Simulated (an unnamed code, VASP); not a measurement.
**Cross-check of Zr2N2O (P1) between VASP and the unnamed code**

Aim: how closely do two programs agree when they are given the same cell, functional and k mesh? Of the first pair: The structure shown is the start of the unnamed-code relaxation below; VASP solves that cell, so the two are compared at the walk's first step.

Main program and level: unnamed code; plane waves, with VASP 6.6.1 beside it; PBEsol.

**1. The structure**

The cell holds 40 atoms: 16 Zr, 16 N and 8 O. Its edges and angles: a = 8.780 Å, b = 8.788 Å, c = 8.797 Å, α = 109.5°, β = 109.4°, γ = 109.4°.

Structure file:

```cif
data_structure
_symmetry_space_group_name_H-M 'P 1'
_symmetry_Int_Tables_number 1
_cell_length_a 8.7803
_cell_length_b 8.7884
_cell_length_c 8.7971
_cell_angle_alpha 109.493
_cell_angle_beta 109.443
_cell_angle_gamma 109.383
_cell_volume 523.17
loop_
_atom_site_label
_atom_site_type_symbol
_atom_site_fract_x
_atom_site_fract_y
_atom_site_fract_z
_atom_site_occupancy
Zr1 Zr 0.02963 0.24388 0.78276 1
Zr2 Zr 0.51711 0.51067 0.01324 1
Zr3 Zr 0.74868 0.21835 0.96886 1
Zr4 Zr 0.25100 0.29474 0.53704 1
Zr5 Zr 0.71676 0.47493 0.75449 1
Zr6 Zr 0.22015 0.96755 0.75535 1
Zr7 Zr 0.00636 0.00266 0.99131 1
Zr8 Zr 0.46481 0.74642 0.70895 1
Zr9 Zr 0.53825 0.25268 0.28422 1
Zr10 Zr 0.49223 0.98500 0.49397 1
Zr11 Zr 0.98821 0.48577 0.49190 1
Zr12 Zr 0.78102 0.03533 0.25620 1
Zr13 Zr 0.28148 0.52991 0.25091 1
Zr14 Zr 0.74453 0.71170 0.46375 1
Zr15 Zr 0.25118 0.78994 0.04082 1
Zr16 Zr 0.96437 0.74510 0.20660 1
N17 N 0.46732 0.01373 0.74149 1
N18 N 0.51024 0.54353 0.77196 1
N19 N 0.96557 0.73118 0.95819 1
N20 N 0.22828 0.48964 0.45799 1
N21 N 0.77180 0.50955 0.54350 1
N22 N 0.98951 0.26032 0.53410 1
N23 N 0.95840 0.96998 0.72688 1
N24 N 0.54819 0.77526 0.51628 1
N25 N 0.22857 0.76097 0.27302 1
N26 N 0.02813 0.27117 0.03948 1
N27 N 0.27068 0.04154 0.02942 1
N28 N 0.48308 0.45296 0.22211 1
N29 N 0.76215 0.27208 0.22740 1
N30 N 0.53359 0.98948 0.26366 1
N31 N 0.73349 0.77202 0.23970 1
N32 N 0.74029 0.46610 0.01126 1
O33 O 0.25884 0.53314 0.98006 1
O34 O 0.27068 0.22915 0.76356 1
O35 O 0.23600 0.72691 0.77157 1
O36 O 0.72837 0.95215 0.97070 1
O37 O 0.77150 0.24045 0.72301 1
O38 O 0.45123 0.22500 0.48944 1
O39 O 0.05079 0.03894 0.27389 1
O40 O 0.01753 0.74011 0.47094 1
```

**2. The unnamed code: relaxation, PBEsol**

The unnamed code runs on its default PAW (the set named soft_2) files.

The two programs are compared at the cell with which this relaxation starts, whose forces are those of its first step.

Input file input.yaml:

```yaml
crystal:
  lattice:
    - [8.7802661, 0.0, 0.0]
    - [-2.9167245, 8.2902714, 0.0]
    - [-2.9282799, -4.1421585, 7.1873039]
  atoms:
    - { symbol: Zr, position: [0.02963458, 0.2438791, 0.78276433] }
    - { symbol: Zr, position: [0.51710656, 0.51066875, 0.01324056] }
    - { symbol: Zr, position: [0.74867783, 0.21835104, 0.96886295] }
    - { symbol: Zr, position: [0.25099712, 0.29474341, 0.53703873] }
    - { symbol: Zr, position: [0.71676325, 0.47493328, 0.75449098] }
    - { symbol: Zr, position: [0.22014938, 0.9675477, 0.7553545] }
    - { symbol: Zr, position: [0.0063641, 0.00266442, 0.99131451] }
    - { symbol: Zr, position: [0.46480708, 0.74641767, 0.70895002] }
    - { symbol: Zr, position: [0.53824781, 0.25267835, 0.28421896] }
    - { symbol: Zr, position: [0.49222894, 0.98499588, 0.49396549] }
    - { symbol: Zr, position: [0.98821396, 0.48577212, 0.49190063] }
    - { symbol: Zr, position: [0.78102362, 0.03533366, 0.25620348] }
    - { symbol: Zr, position: [0.28147704, 0.52991152, 0.25090671] }
    - { symbol: Zr, position: [0.7445323, 0.7117001, 0.46375088] }
    - { symbol: Zr, position: [0.25117914, 0.78993685, 0.04081528] }
    - { symbol: Zr, position: [0.9643651, 0.74510112, 0.20660189] }
    - { symbol: "N", position: [0.46732413, 0.01373224, 0.74148775] }
    - { symbol: "N", position: [0.51024045, 0.54352692, 0.77196354] }
    - { symbol: "N", position: [0.96557049, 0.7311812, 0.95818871] }
    - { symbol: "N", position: [0.22827957, 0.48963562, 0.45798966] }
    - { symbol: "N", position: [0.77180284, 0.509551, 0.54350223] }
    - { symbol: "N", position: [0.98950604, 0.26032209, 0.53410298] }
    - { symbol: "N", position: [0.95839668, 0.96998437, 0.72688015] }
    - { symbol: "N", position: [0.54819409, 0.77525553, 0.51627973] }
    - { symbol: "N", position: [0.22857377, 0.76097055, 0.27302479] }
    - { symbol: "N", position: [0.02813159, 0.27117199, 0.03947712] }
    - { symbol: "N", position: [0.27067721, 0.04153619, 0.02942101] }
    - { symbol: "N", position: [0.48307998, 0.4529605, 0.22210755] }
    - { symbol: "N", position: [0.762149, 0.27208014, 0.22739525] }
    - { symbol: "N", position: [0.53358907, 0.989482, 0.26365971] }
    - { symbol: "N", position: [0.73348585, 0.77201636, 0.23969506] }
    - { symbol: "N", position: [0.74029016, 0.46610359, 0.01126333] }
    - { symbol: O, position: [0.25884457, 0.53313885, 0.98006094] }
    - { symbol: O, position: [0.27067789, 0.22915383, 0.76356238] }
    - { symbol: O, position: [0.23600022, 0.72691364, 0.77157273] }
    - { symbol: O, position: [0.72837265, 0.95214562, 0.97069743] }
    - { symbol: O, position: [0.77149731, 0.24045288, 0.72301302] }
    - { symbol: O, position: [0.45123075, 0.22499928, 0.4894437] }
    - { symbol: O, position: [0.05079265, 0.03894287, 0.27388648] }
    - { symbol: O, position: [0.01752525, 0.74010679, 0.47094487] }
basis:
  ecutwfc: 420
  xc_grid: 2
hamiltonian:
  xc: pbesol
kpoints:
  mp_grid: { grid: [4, 4, 4] }
scf:
  occupations: { method: fermi_dirac, width: 0.01 }
  max_iter: 150
output:
  forces: true
  stress: true
relax:
  f_tol: 0.01
  max_steps: 60
  cell: {}
checkpoint:
  write: "../pbesol.run"
  compress: false
  write_wavefunctions: false
  write_every: 100000
```

The run is started by

```sh
$ dft run input.yaml --threads 4 --pin off --max-ram 6594MiB --backend cpu --events-out ev --progress --plain --runs-dir out
```

Numbers of over 12 decimals in the logs are rounded to 6 here.

Log:

```text
Engine: dft, aarch64-unknown-linux-gnu
Pseudopotentials: kind: paw
Pseudopotential: Zr, paw, valence charge 12, recommended cutoff 420 eV (normal), Zr.paw
Pseudopotential: N, paw, valence charge 5, recommended cutoff 420 eV (normal), N.paw
Pseudopotential: O, paw, valence charge 6, recommended cutoff 420 eV (normal), O.paw
Functional definition: PBEsol
  exchange = pbesol_x
  correlation = pbesol_c
Crystal: 40 atoms, lattice volume = 523.170 Å³
Basis set: ecut = 420 eV, 10161 PW (Γ), exchange–correlation on 120×120×120 points (8 copies of the dense FFT grid, shifted against one another)
Bands: 200, of which v1, the nominal top of the filled ones, is band 160 counted from 1 (159 counted from 0)
Symmetry: 1 space group operations
Space group: P1 (ITA 1), of the structure as read, at distance tolerance 8.1e-5 Å
k-points: 36 of 64 (time reversal used)
Non-local potential: Zr, projectors of the file, l = 0: 3, l = 1: 2, l = 2: 2, l = 3: 2
Non-local potential: N, projectors of the file, l = 0: 2, l = 1: 2, l = 2: 1
Non-local potential: O, projectors of the file, l = 0: 2, l = 1: 2, l = 2: 1
PAW form: soft (Blöchl's): semilocal exchange-correlation on the pseudo side does not see the compensation charge
PAW frozen core: Zr, regenerated for the run's functional, and the local potential with it (the file was generated under x = pbe(κ = 0.804, μ = 0.219515), c = pbe(β = 0.066725))
PAW frozen core: N, regenerated for the run's functional, and the local potential with it (the file was generated under x = pbe(κ = 0.804, μ = 0.219515), c = pbe(β = 0.066725))
PAW frozen core: O, regenerated for the run's functional, and the local potential with it (the file was generated under x = pbe(κ = 0.804, μ = 0.219515), c = pbe(β = 0.066725))
PAW one-centre angular grid: Zr, 590 points (default); XC on 64 Gauss nodes
PAW one-centre angular grid: N, 110 points (default); XC on 64 Gauss nodes
PAW one-centre angular grid: O, 110 points (default); XC on 64 Gauss nodes
Initial density: superposition of atomic densities (neutral atoms: chi_scale 0, normalization atom), corrected by the library's trained network
Initial wavefunctions: pseudopotential atomic-orbital guess
Functional: x = pbesol(κ = 0.804, μ = 0.123457), c = pbesol(β = 0.046)
SCF iter   1: F=—  HF=-76669.572775 eV  |F-HF|=—  |Δ(HF+E_count)|=         —  Δρ=1.40e-2  dr2=9.12e-1  ethr=1.77e-3  ⟨swp⟩=5.0  Hψ=26121  notcnv=0  defer=890
preconditioner: auto → Resta (q_TF=auto, 2.514 Å⁻¹)  ε∞=3.9  [insulator: Δε(μ)=1.579 eV  Ē_g=16.190 eV  σ=0.010 eV  W_gap=1.00  n_scr=140 (ndim 8)  ℏωp=27.6 eV  f_vac=0.005  D(μ)=0.00/eV (n_scr^D=0)  ε∞_Penn≈3.9]
SCF iter   2: F=—  HF=-76669.371901 eV  |F-HF|=—  |Δ(HF+E_count)|=   2.01e-1  Δρ=4.22e-3  dr2=7.20e-2  ethr=2.85e-4  ⟨swp⟩=2.0  Hψ=11932  notcnv=0  defer=1244
SCF iter   3: F=—  HF=-76669.357345 eV  |F-HF|=—  |Δ(HF+E_count)|=   1.46e-2  Δρ=1.80e-3  dr2=1.18e-2  ethr=2.25e-5  ⟨swp⟩=2.0  Hψ=9608  notcnv=0  defer=1244
SCF iter   4: F=—  HF=-76669.355773 eV  |F-HF|=—  |Δ(HF+E_count)|=   1.57e-3  Δρ=5.25e-4  dr2=1.48e-3  ethr=3.69e-6  ⟨swp⟩=3.0  Hψ=11912  notcnv=0  defer=1244
SCF iter   5: F=—  HF=-76669.355597 eV  |F-HF|=—  |Δ(HF+E_count)|=   1.76e-4  Δρ=1.86e-4  dr2=1.56e-4  ethr=4.63e-7  ⟨swp⟩=2.0  Hψ=9369  notcnv=0  defer=1244
SCF iter   6: F=—  HF=-76669.355613 eV  |F-HF|=—  |Δ(HF+E_count)|=   1.60e-5  Δρ=4.41e-5  dr2=1.41e-5  ethr=4.88e-8  ⟨swp⟩=2.0  Hψ=9344  notcnv=0  defer=1244
SCF iter   7: F=—  HF=-76669.354918 eV  |F-HF|=—  |Δ(HF+E_count)|=   6.95e-4  Δρ=1.77e-5  dr2=1.73e-6  ethr=4.40e-9  ⟨swp⟩=2.0  Hψ=9510  notcnv=0  defer=1244
SCF iter   8: F=—  HF=-76669.354919 eV  |F-HF|=—  |Δ(HF+E_count)|=   8.58e-7  Δρ=1.44e-5  dr2=1.13e-6  ethr=5.42e-10  ⟨swp⟩=2.0  Hψ=9412  notcnv=0  defer=1244
SCF iter   9: F=-76669.354918 eV  HF=-76669.354918 eV  |F-HF|=8.56e-9  |Δ(HF+E_count)|=   1.62e-7  Δρ=2.25e-6  dr2=2.46e-8  ethr=3.13e-11  ⟨swp⟩=2.8  Hψ=22801  notcnv=0
SCF 1 converged in 9 iterations: F = -76669.354918 eV  dr2 = 2.46e-8
  greatest PAW one-centre occupation: 0.996 electrons in one spin orbital (limit 2), on the Zr atom at site 2 (counted from 0), in its partial waves of l = 0
relax step   1: F+E_penalty+E_count = -76669.35491836 eV  Δ(F+E_penalty+E_count) = +0.000e0 eV  max|allowed force component| = 1.072e-1 eV/Å  Δτ_max = 0.0000 Å  P = -4.007 GPa  Ω = 523.170 Å³  (9 SCF iters, dr2 threshold 1.00e-7 eV, accepted)
Crystal: 40 atoms, lattice volume = 509.201 Å³
Basis set: ecut = 420 eV, 10003 PW (Γ), exchange–correlation on 120×120×120 points (8 copies of the dense FFT grid, shifted against one another)
Initial density: handed on by an earlier stage of this run
Initial wavefunctions: those handed on with the density
iter 1 solved again at ethr=5.74e-5 eV; its pass at ethr=3.10e-3 eV (dr2=1.84e-1 eV) is discarded
[...]
iter 1 solved again at ethr=4.89e-9 eV; its pass at ethr=3.10e-3 eV (dr2=1.57e-5 eV) is discarded
SCF iter   1: F=—  HF=-76669.482593 eV  |F-HF|=—  |Δ(HF+E_count)|=         —  Δρ=2.96e-6  dr2=7.80e-9  ethr=4.89e-9  ⟨swp⟩=5.1  Hψ=51609  notcnv=0
[...]
SCF converged after 4 iterations
Free energy (F): -76669.482600 eV
Harris-Foulkes:  -76669.482600 eV  (|F-HF|=0.00e0)
Internal energy: -76669.482600 eV  (E = F + TS)
E sigma→0 (E₀):  -76669.482600 eV
Fermi energy:    12.621646 eV
--- Per-component energies (eV) ---
  E_band       = -1329.080024
  E_kinetic    = 8859.686770
  E_local      = -16040.964795  (includes V_loc(G=0)·N_el)
  E_nonlocal   = 2369.759972
  E_hartree    = 5201.834301
  E_xc         = -4133.352892
  E_vxc        = -5049.587460  (∫ρ·V_xc dr)
  E_paw        = -49560.655388  (= ΣΔE_a)
  E_vpaw       = -1871.664009  (= ΣTr[D̂ρ^β])
  E_aug_tail   = 0.021424  (compensation charges beyond the density's cutoff)
  E_ewald      = -23369.195404
  E_core_change = 3.383411  (= ΣΔE_core)
  E_smearing   = -0.000000  (= −TS)
  E_closure    = -0.000000  (closes the sum)
  Σ components = -76669.482600   (vs F -76669.482600, Δ=0.00e0)
--- Forces (eV/Å), atoms counted from 1 ---
  atom   1  Zr     0.00068875     0.00059210    -0.00002997
  atom   2  Zr    -0.00025113     0.00041091    -0.00069394
  atom   3  Zr    -0.00027037    -0.00008048     0.00000681
  atom   4  Zr     0.00065360    -0.00090176    -0.00043946
  atom   5  Zr     0.00036600     0.00009067    -0.00006619
  atom   6  Zr    -0.00031584     0.00054923     0.00068158
  atom   7  Zr     0.00022377    -0.00065165     0.00045005
  atom   8  Zr    -0.00042813    -0.00018545     0.00058293
  atom   9  Zr    -0.00076593    -0.00099114    -0.00036483
  atom  10  Zr    -0.00025818    -0.00020112    -0.00039032
  atom  11  Zr     0.00025320     0.00010061     0.00036217
  atom  12  Zr     0.00029431     0.00001333     0.00074455
  atom  13  Zr    -0.00009399     0.00058245     0.00040379
  atom  14  Zr     0.00042162     0.00015966     0.00066815
  atom  15  Zr    -0.00004692    -0.00052175    -0.00103002
  atom  16  Zr     0.00001243    -0.00020454     0.00046370
  atom  17  N      0.00170576     0.00085733    -0.00079470
  atom  18  N      0.00039804    -0.00017676     0.00159640
  atom  19  N     -0.00040698     0.00013878    -0.00108803
  atom  20  N     -0.00047699     0.00156879    -0.00190302
  atom  21  N      0.00032758     0.00010973     0.00056504
  atom  22  N     -0.00111916    -0.00008722    -0.00039725
  atom  23  N     -0.00008788    -0.00016497    -0.00036479
  atom  24  N     -0.00023120     0.00060530    -0.00096865
[...]
atom  33  O      0.00027267    -0.00058150     0.00050480
  atom  34  O     -0.00021600     0.00048296     0.00021929
  atom  35  O      0.00014320    -0.00029864    -0.00004291
  atom  36  O     -0.00030108     0.00023140    -0.00014175
  atom  37  O     -0.00016518    -0.00035656     0.00002298
  atom  38  O      0.00014110    -0.00073471     0.00047027
  atom  39  O     -0.00048558     0.00014020    -0.00019244
  atom  40  O     -0.00034848    -0.00042221    -0.00114060
  max |Σ_I F_I| component: 1.08e-6 eV/Å
--- Stress (GPa, compression-positive) ---
        0.002025       0.000075      -0.000165
        0.000075       0.000206      -0.000162
       -0.000165      -0.000162      -0.001571
  P = ⅓ Tr σ = 0.0002 GPa (0.002 kbar)
--- Relaxed structure (6 steps of the walk, 6 accepted, 2 SCFs on fresh bases) ---
  F+E_penalty+E_count = -76669.48259977 eV   max|allowed force component| = 1.903e-3 eV/Å   (the final SCF, on the basis selected at the relaxed cell)
  cell:  # Å, volume = 513.3910 Å³
    - [8.726690, -0.000687177, -0.000707005]
    - [-2.899576, 8.237977, 0.000583551]
    - [-2.910666, -4.115384, 7.141574]
  atoms:
    - { symbol: Zr, position: [0.030234, 0.244102, 0.783295] }
    - { symbol: Zr, position: [0.516721, 0.510373, 0.013079] }
    - { symbol: Zr, position: [0.748621, 0.217577, 0.967953] }
    - { symbol: Zr, position: [0.251025, 0.294961, 0.537452] }
    - { symbol: Zr, position: [0.715977, 0.474198, 0.754479] }
    - { symbol: Zr, position: [0.219522, 0.967117, 0.755461] }
    - { symbol: Zr, position: [0.00600908, 0.00255177, 0.991466] }
    - { symbol: Zr, position: [0.464285, 0.746630, 0.708712] }
    - { symbol: Zr, position: [0.538672, 0.252425, 0.284855] }
    - { symbol: Zr, position: [0.492719, 0.985307, 0.494089] }
    - { symbol: Zr, position: [0.988578, 0.486208, 0.491714] }
    - { symbol: Zr, position: [0.781817, 0.035995, 0.256160] }
    - { symbol: Zr, position: [0.282314, 0.530853, 0.250981] }
    - { symbol: Zr, position: [0.744668, 0.711000, 0.463300] }
    - { symbol: Zr, position: [0.250995, 0.790177, 0.041035] }
    - { symbol: Zr, position: [0.963889, 0.745162, 0.206303] }
    - { symbol: N, position: [0.467193, 0.013520, 0.741011] }
    - { symbol: N, position: [0.510088, 0.543755, 0.772490] }
    - { symbol: N, position: [0.965717, 0.731293, 0.957959] }
    - { symbol: N, position: [0.228089, 0.489770, 0.458012] }
    - { symbol: N, position: [0.771956, 0.509508, 0.543588] }
    - { symbol: N, position: [0.989573, 0.260555, 0.534163] }
    - { symbol: N, position: [0.958451, 0.969720, 0.726748] }
    - { symbol: N, position: [0.547884, 0.774768, 0.515800] }
    - { symbol: N, position: [0.228486, 0.760974, 0.273085] }
    - { symbol: N, position: [0.028222, 0.271059, 0.039652] }
    - { symbol: N, position: [0.270764, 0.041859, 0.029787] }
    - { symbol: N, position: [0.483168, 0.452775, 0.222264] }
    - { symbol: N, position: [0.762008, 0.271794, 0.227207] }
    - { symbol: N, position: [0.533452, 0.989489, 0.263570] }
    - { symbol: N, position: [0.733619, 0.772141, 0.239989] }
    - { symbol: N, position: [0.740182, 0.466154, 0.011057] }
    - { symbol: O, position: [0.259009, 0.533241, 0.980370] }
    - { symbol: O, position: [0.270844, 0.229323, 0.763659] }
    - { symbol: O, position: [0.235891, 0.726927, 0.771560] }
    - { symbol: O, position: [0.728277, 0.952036, 0.970452] }
    - { symbol: O, position: [0.771556, 0.240485, 0.723002] }
    - { symbol: O, position: [0.451533, 0.225133, 0.489873] }
    - { symbol: O, position: [0.050548, 0.038995, 0.273755] }
    - { symbol: O, position: [0.017444, 0.740087, 0.470614] }
```

It took 17 min on 4 threads of Arm Neoverse V1, shared host; peak memory 3.9 GiB.

In the SCF lines HF is the Harris–Foulkes energy and dr2 the Hartree energy of the density residual, in eV; the loop may stop once dr2 is under the threshold and the program's other checks hold. Hψ counts applications of the Hamiltonian.

(Continued in part 2 of 2.)

[Lines on the potential files, build, host, timing and source positions are cut from VASP's logs without a mark.]

[Logs are printed without paths, hosts, clocks, repeated set-up lines and the standing remarks that a program may print on its own settings, such as how far it seeks lower states.]

[Hosts, paths, dates, database ids (printed as entryN), source tags and the programs' standing remarks are cut or masked in the printed files.]

[VASP runs that did not converge can be left out without a line of their own.]
